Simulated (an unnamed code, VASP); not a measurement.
# MoSe2: VASP beside the unnamed code, part 2 of 2

Aim: how closely do two programs agree when they are given the same cell, functional and k mesh? The cell is taken from a series of runs on this material, whose earlier steps may have relaxed, scaled, displaced or heated it; both programs get it as it stands.

VASP 6.6.1 and the unnamed code.

So far: The structure; VASP: zone-centre phonons, PBE with D3(BJ).

## (3) the unnamed code: zone-centre phonons, PBE with D3(BJ)

Level of this step: the unnamed code beside VASP: Kohn-Sham DFT, plane waves, PBE with D3(BJ) (unnamed code).

The unnamed code runs on its PAW soft_1 files.

The same cell, functional and mesh now go to the unnamed code, which takes its cutoff from its data sets.

File input.yaml:

```yaml
crystal:
  lattice:
    - [3.2648517524, 0.0, 0.0]
    - [-1.6324258762, 2.8274445572, 0.0]
    - [0.0, 0.0, 12.568452061]
  atoms:
    - { symbol: Se, position: [0.3333333333, 0.6666666667, 0.6167175671] }
    - { symbol: Se, position: [0.6666666667, 0.3333333333, 0.1167175671] }
    - { symbol: Se, position: [0.3333333333, 0.6666666667, 0.8832824329] }
    - { symbol: Se, position: [0.6666666667, 0.3333333333, 0.3832824329] }
    - { symbol: Mo, position: [0.3333333333, 0.6666666667, 0.25] }
    - { symbol: Mo, position: [0.6666666667, 0.3333333333, 0.75] }
kpoints:
  mp_grid: { grid: [12, 12, 3] }
hamiltonian:
  xc: pbe
  dispersion: d3bj
  pseudopotentials: { kind: paw, paw: { folder: soft_1 } }
scf:
  occupations: { method: fixed }
output:
  eigenvalues: true
phonons:
  method: dfpt
  dielectric: true
  rigid_motions: translations
```

Started as:

```bash
$ dft run input.yaml --threads 4 --pin off --max-ram 16384MiB --backend cpu --events-out ev --progress --plain --runs-dir out
```

Numbers of over 12 decimals in the logs are rounded to 6 here.

The log of the run:

```text
Engine: dft, x86_64-unknown-linux-gnu
Pseudopotentials: kind: paw
Pseudopotential: Se, paw, valence charge 16, recommended cutoff 420 eV (normal), soft_1/Se.paw
Pseudopotential: Mo, paw, valence charge 14, recommended cutoff 420 eV (normal), soft_1/Mo.paw
Functional definition: PBE
  parameter kappa = 0.804
  parameter beta = 0.066725
  exchange = pbe_x(kappa = kappa, mu = beta*pi^2/3)
  correlation = pbe_c(beta = beta)
Crystal: 6 atoms, lattice volume = 116.022 Å³
Basis set: ecut = 420 eV, 2347 PW (Γ), exchange–correlation on 48×48×180 points (8 copies of the dense FFT grid, shifted against one another)
Bands: 56, of which v1, the nominal top of the filled ones, is band 46 counted from 1 (45 counted from 0)
Symmetry: 24 space group operations
k-points: 121 of 432 (irreducible under 2 space group operations, time reversal used)
Non-local potential: Se, projectors of the file, l = 0: 2, l = 1: 2, l = 2: 3, l = 3: 1
Non-local potential: Mo, projectors of the file, l = 0: 3, l = 1: 2, l = 2: 2, l = 3: 1
PAW form: soft (Blöchl's): semilocal exchange-correlation on the pseudo side does not see the compensation charge
PAW one-centre angular grid: Se, 590 points (default); XC on 64 Gauss nodes
PAW one-centre angular grid: Mo, 590 points (default); XC on 64 Gauss nodes
Initial density: superposition of atomic densities (chi_scale 0.1, normalization cell, long waves kept (reshape's long-wave potential 0.07 eV rms))
Initial wavefunctions: pseudopotential atomic-orbital guess
Functional: x = pbe(κ = 0.804, μ = 0.219515), c = pbe(β = 0.066725)
SCF iter   1: F=—  HF=-31796.707462 eV  |F-HF|=—  |Δ(HF+E_count)|=         —  Δρ=4.28e-2  dr2=5.87e0  ethr=3.10e-3  ⟨swp⟩=4.7  Hψ=20706  notcnv=0  defer=713
preconditioner: auto → Resta (q_TF=auto, 2.625 Å⁻¹)  ε∞=6.5  [insulator: Δε(μ)=0.609 eV  Ē_g=8.785 eV  n_scr=40 (ndim 8)  ℏωp=20.7 eV  f_vac=0.008  ε∞_Penn≈6.5]
SCF iter   2: F=—  HF=-31795.697147 eV  |F-HF|=—  |Δ(HF+E_count)|=    1.01e0  Δρ=2.74e-2  dr2=1.48e0  ethr=3.10e-3  ⟨swp⟩=2.0  Hψ=9044  notcnv=0  defer=552
SCF iter   3: F=—  HF=-31795.376786 eV  |F-HF|=—  |Δ(HF+E_count)|=   3.20e-1  Δρ=1.51e-2  dr2=8.13e-1  ethr=1.60e-3  ⟨swp⟩=2.5  Hψ=10248  notcnv=0  defer=485
SCF iter   4: F=—  HF=-31795.275556 eV  |F-HF|=—  |Δ(HF+E_count)|=   1.01e-1  Δρ=3.74e-3  dr2=1.86e-2  ethr=8.84e-4  ⟨swp⟩=2.0  Hψ=7989  notcnv=0  defer=882
SCF iter   5: F=—  HF=-31795.276976 eV  |F-HF|=—  |Δ(HF+E_count)|=   1.42e-3  Δρ=8.84e-4  dr2=2.64e-3  ethr=2.02e-5  ⟨swp⟩=2.1  Hψ=11949  notcnv=0  defer=968
SCF iter   6: F=—  HF=-31795.277293 eV  |F-HF|=—  |Δ(HF+E_count)|=   3.17e-4  Δρ=4.20e-4  dr2=2.51e-4  ethr=2.87e-6  ⟨swp⟩=2.0  Hψ=12093  notcnv=0  defer=968
SCF iter   7: F=—  HF=-31795.277386 eV  |F-HF|=—  |Δ(HF+E_count)|=   9.29e-5  Δρ=1.54e-4  dr2=6.54e-5  ethr=2.73e-7  ⟨swp⟩=2.0  Hψ=11981  notcnv=0  defer=810
SCF iter   8: F=—  HF=-31795.277410 eV  |F-HF|=—  |Δ(HF+E_count)|=   2.36e-5  Δρ=5.41e-5  dr2=2.40e-6  ethr=7.11e-8  ⟨swp⟩=2.0  Hψ=8377  notcnv=0  defer=241
SCF iter   9: F=—  HF=-31795.277415 eV  |F-HF|=—  |Δ(HF+E_count)|=   4.97e-6  Δρ=1.21e-5  dr2=1.36e-7  ethr=2.61e-9  ⟨swp⟩=2.0  Hψ=8707  notcnv=0  defer=241
SCF iter  10: F=—  HF=-31795.277415 eV  |F-HF|=—  |Δ(HF+E_count)|=   1.73e-7  Δρ=4.02e-6  dr2=1.21e-8  ethr=1.48e-10  ⟨swp⟩=2.3  Hψ=9906  notcnv=0  defer=241
SCF iter  11: F=—  HF=-31795.277415 eV  |F-HF|=—  |Δ(HF+E_count)|=   1.08e-8  Δρ=1.01e-6  dr2=7.10e-10  ethr=1.31e-11  ⟨swp⟩=2.0  Hψ=11859  notcnv=0  defer=241
SCF iter  12: F=—  HF=-31795.277415 eV  |F-HF|=—  |Δ(HF+E_count)|=  2.76e-10  Δρ=2.68e-7  dr2=1.85e-10  ethr=1.00e-12  ⟨swp⟩=13.3  Hψ=39056  notcnv=0
SCF iter  13: F=-31795.277415 eV  HF=-31795.277415 eV  |F-HF|=6.55e-11  |Δ(HF+E_count)|=  1.46e-11  Δρ=1.61e-7  dr2=7.49e-11  ethr=1.00e-12  ⟨swp⟩=6.0  Hψ=30310  notcnv=0
SCF 1 converged in 13 iterations: F = -31795.277415 eV  dr2 = 7.49e-11
  greatest PAW one-centre occupation: 1.000 electrons in one spin orbital (limit 2), on the Se atom at site 3 (counted from 0), in its partial waves of l = 2
NSCF: frozen V_eff on 4 k-points
DFPT response loops at Γ: preconditioner auto → Resta (q_TF=auto, 2.625 Å⁻¹)  ε∞=9.2 (no band partly filled); β = 1.00, the filter's whole step (`scf.mixing.beta` (0.50) is not read by the response loops at its default; to damp them type it under 1.00, their step now; it binds the ground state too); Broyden in place of MSR1
── the response to a field inside a basis, on 12×12×4 k-points: an SCF that follows is theirs, and a resumed run solves both again ──
Bands: 47, of which v1, the nominal top of the filled ones, is band 46 counted from 1 (45 counted from 0)
k-points: 84 of 576 (irreducible under 8 space group operations)
Initial density: handed on by an earlier stage of this run
Initial wavefunctions: pseudopotential atomic-orbital guess (no wavefunctions were taken with the density)
Eigensolver: Dense (84 Hₖ)
SCF iter   1: F=—  HF=-31795.053346 eV  |F-HF|=—  |Δ(HF+E_count)|=         —  Δρ=5.04e-4  dr2=1.09e-4  ethr=1.00e-1
preconditioner: auto → Resta (q_TF=auto, 2.625 Å⁻¹)  ε∞=10.3  [insulator: Δε(μ)=0.764 eV  Ē_g=6.792 eV  n_scr=40 (ndim 8)  ℏωp=20.7 eV  f_vac=0.025  ε∞_Penn≈10.3]
SCF iter   2: F=—  HF=-31795.053417 eV  |F-HF|=—  |Δ(HF+E_count)|=   7.13e-5  Δρ=2.98e-4  dr2=4.30e-5  ethr=1.18e-7
SCF iter   3: F=—  HF=-31795.053456 eV  |F-HF|=—  |Δ(HF+E_count)|=   3.89e-5  Δρ=4.88e-5  dr2=4.31e-6  ethr=4.68e-8
SCF iter   4: F=—  HF=-31795.053455 eV  |F-HF|=—  |Δ(HF+E_count)|=   3.89e-7  Δρ=2.30e-5  dr2=9.11e-7  ethr=4.68e-9
SCF iter   5: F=-31795.053456 eV  HF=-31795.053456 eV  |F-HF|=3.62e-8  |Δ(HF+E_count)|=   2.90e-7  Δρ=8.60e-6  dr2=8.60e-8  ethr=9.90e-10
SCF 1 converged in 5 iterations: F = -31795.053456 eV  dr2 = 8.60e-8
  greatest PAW one-centre occupation: 1.000 electrons in one spin orbital (limit 2), on the Se atom at site 0 (counted from 0), in its partial waves of l = 2
DFPT response loops at Γ: preconditioner auto → Resta (q_TF=auto, 2.625 Å⁻¹)  ε∞=8.9 (no band partly filled); β = 1.00, the filter's whole step (`scf.mixing.beta` (0.50) is not read by the response loops at its default; to damp them type it under 1.00, their step now; it binds the ground state too); Broyden in place of MSR1
SCF converged after 13 iterations
Free energy (F): -31795.277415 eV
Harris-Foulkes:  -31795.277415 eV  (|F-HF|=6.55e-11)
Internal energy: -31795.277415 eV  (E = F + TS)
E sigma→0 (E₀):  -31795.277415 eV
Fermi energy:    12.903628 eV
--- Per-component energies (eV) ---
  E_band       = -1592.912428
  E_kinetic    = 1292.064951
  E_local      = -12073.317815  (includes V_loc(G=0)·N_el)
  E_nonlocal   = -1119.770409
  E_hartree    = 6092.216575
  E_xc         = -695.911186
  E_vxc        = -805.189463  (∫ρ·V_xc dr)
  E_paw        = -14943.700139  (= ΣΔE_a)
  E_vpaw       = -1071.131148  (= ΣTr[D̂ρ^β])
  E_aug_tail   = -0.001412  (compensation charges beyond the density's cutoff)
  E_ewald      = -10343.921682
  E_disp       = -2.936298  (pairwise vdW)
  E_smearing   = -0.000000  (= −TS)
  E_closure    = -0.000000  (closes the sum)
  Σ components = -31795.277415   (vs F -31795.277415, Δ=0.00e0)
--- Band table (eV; the first three rows and the last of 121) ---
  k-point 0: bands = [... 42 lower, 11.4038, 11.6277, 12.2993, 12.9036, 15.3463, 15.3463, 15.4509, 15.4509, ... 6 higher]
  k-point 1: bands = [... 42 lower, 11.3854, 11.3854, 12.6149, 12.8423, 15.3516, 15.3516, 15.3812, 15.3812, ... 6 higher]
  k-point 2: bands = [... 42 lower, 11.3878, 11.6582, 12.3961, 12.7111, 15.1571, 15.1778, 15.2192, 15.2989, ... 6 higher]
  k-point 120: bands = [... 42 lower, 10.5608, 10.8537, 11.9781, 12.0802, 14.1071, 14.4377, 14.7941, 14.9184, ... 6 higher]
--- Phonons (Γ-DFPT): 4 representative perturbations + reference, on 121 of 432 k-points (Σ response iterations 14) ---
  k mesh reduced under 2 symmetry operations, with k and −k counted as one. Each operation leaves every solved perturbation unchanged. A smaller set is not considered because the run solves the response to a homogeneous field
  ASR residual: 1.822e-4 → 0.000e0 eV/Å²; symmetrization residual: 5.218e-5 eV/Å²
  pairwise dispersion correction: d3bj (s6 = 1.0, s8 = 0.7875, a1 = 0.4289, a2_bohr = 4.4407), with the weights of each atom's references fixed at the reference crystal's, and the forces and stress that the weights' published response gives there kept as a pressure on the atom's counted neighbours (hamiltonian.dispersion)
  ASR residual per site (eV/Å²): 1.04e-4 1.04e-4 1.04e-4 1.04e-4 1.82e-4 1.82e-4
  Γ frequencies (cm⁻¹): 0.00 0.00 0.00 33.63 33.63 58.79 166.21 166.21 169.06 169.06 239.06 247.07 283.84 283.84 284.17 284.17 347.86 352.25
  ε∞ (high-frequency dielectric tensor):
       17.262621    -0.000000    -0.000000
       -0.000000    17.262621     0.000000
       -0.000000     0.000000     9.605433
  ε⁰ (static dielectric tensor: ions relaxed, cell fixed):
       17.840190    -0.000000     0.000000
       -0.000000    17.840190     0.000000
        0.000000     0.000000     9.769699
  ε⁰ − ε∞ (ionic part):
        0.577569    -0.000000     0.000000
       -0.000000     0.577569     0.000000
        0.000000     0.000000     0.164266
  softest optical mode at Γ: 33.63 cm⁻¹; the repairs (sum rule, projections) moved no ω² at Γ by more than (1.94 cm⁻¹)²
  Born effective charges Z* (e; rows j = field, columns β = displacement):
    site 0:
         0.90582    0.00000   -0.00000
         0.00000    0.90582   -0.00000
        -0.00000   -0.00000    0.59134
    site 1:
         0.90582    0.00000    0.00000
         0.00000    0.90582    0.00000
        -0.00000    0.00000    0.59134
    site 2:
         0.90582   -0.00000   -0.00000
         0.00000    0.90582    0.00000
         0.00000    0.00000    0.59134
    site 3:
         0.90582    0.00000   -0.00000
        -0.00000    0.90582   -0.00000
         0.00000   -0.00000    0.59134
    site 4:
        -1.81164   -0.00000   -0.00000
        -0.00000   -1.81164   -0.00000
         0.00000    0.00000   -1.18268
    site 5:
[...]
Z* charge neutrality: 3.038e-2 e pre-enforcement
  solved inside a basis spanned on kpoints, on 12×12×4 k-points, its susceptibility summed on 16×16×4: ε∞ is read to err by 9.3e-2, Z* by 2.7e-2 e (field_mesh: kpoints solves on kpoints); Z* is corrected for what the basis lacks
  optical modes at Γ without the LO–TO term, one row a degenerate level:
      ω (cm⁻¹)  modes    IR ((D/Å)²/amu)
[...]
optical modes at Γ + LO–TO along q̂ = [1.0000, 0.0000, 0.0000]:
      ω (cm⁻¹)  modes    IR ((D/Å)²/amu)
[...]
optical modes at Γ + LO–TO along q̂ = [0.0000, 1.0000, 0.0000]:
      ω (cm⁻¹)  modes    IR ((D/Å)²/amu)
[...]
optical modes at Γ + LO–TO along q̂ = [0.0000, 0.0000, 1.0000]:
      ω (cm⁻¹)  modes    IR ((D/Å)²/amu)
[...]
166.21      2             0.0000
        169.06      2             0.0000
        239.06      1             0.0000
        247.07      1             0.0000
        283.84      2             0.0000
        284.17      2             5.0742
        350.82      1             1.0813
        352.25      1             0.0000
```

Elapsed: 3.1 min, on 4 threads of Intel Xeon Platinum 8488C (Sapphire Rapids), shared host; peak memory 3.1 GiB.

Reading the cycles: dr2 is the Hartree energy of the density residual (eV), the measure of convergence; HF is the Harris–Foulkes estimate of the energy, which meets the free energy F at convergence.

## (4) Differences

Known differences besides the potentials themselves: fixed occupations in the unnamed code, narrow Gaussian smearing in VASP; the data sets hold 92 valence electrons in the unnamed code (on its PAW soft_1 files) and 52 in VASP; the cutoff is 420 eV in the unnamed code and 500 eV in VASP; the unnamed code takes the dispersion share of the force constants at frozen C6 weights, VASP differentiates the full forces; VASP uses finite displacements, the unnamed code perturbation theory. Total energies have different zeros and are not compared.

Both answers:

```csv
quantity,unnamed code,VASP,difference
optical mode 1 to 2 (cm⁻¹),33.6,33.7,-0.1
optical mode 3 (cm⁻¹),58.8,58.8,-0.06 %
optical mode 4 to 5 (cm⁻¹),166.2,166.5,-0.15 %
optical mode 6 to 7 (cm⁻¹),169.1,169.3,-0.15 %
optical mode 8 (cm⁻¹),239.1,239.8,-0.32 %
optical mode 9 (cm⁻¹),247.1,247.9,-0.32 %
optical mode 10 to 11 (cm⁻¹),283.8,284.2,-0.13 %
optical mode 12 to 13 (cm⁻¹),284.2,284.5,-0.13 %
optical mode 14 (cm⁻¹),347.9,348.9,-0.30 %
optical mode 15 (cm⁻¹),352.2,353.4,-0.31 %
```

Modes are paired by rising frequency, not by their patterns, so a pair may set unlike modes beside each other; they are those without the splitting of longitudinal modes.

## (5) Results

| Item | Value |
| --- | --- |
| r.m.s. difference of the optical zone-centre modes, each program's sorted by frequency (zone-centre phonons, PBE with D3(BJ)) | 0.54 cm⁻¹ |

The r.m.s. difference of the optical zone-centre modes, each program's sorted by frequency is 0.54 cm⁻¹ (zone-centre phonons, PBE with D3(BJ)). The data sets hold unlike numbers of valence electrons (92 in the unnamed code and 52 in VASP), so part of the differences may come from the potentials. Such differences can come from data sets, numerical settings and the points named under the comparisons, not from the functional's error against experiment.

[Lines on the potential files, build, host, timing and source positions are cut from VASP's logs without a mark.]

[Logs are printed without paths, hosts, clocks, repeated set-up lines and the standing remarks that a program may print on its own settings, such as how far it seeks lower states.]

[Hosts, paths, dates, database ids (printed as entryN), source tags and the programs' standing remarks are cut or masked in the printed files.]

[VASP runs that did not converge can be left out without a line of their own.]
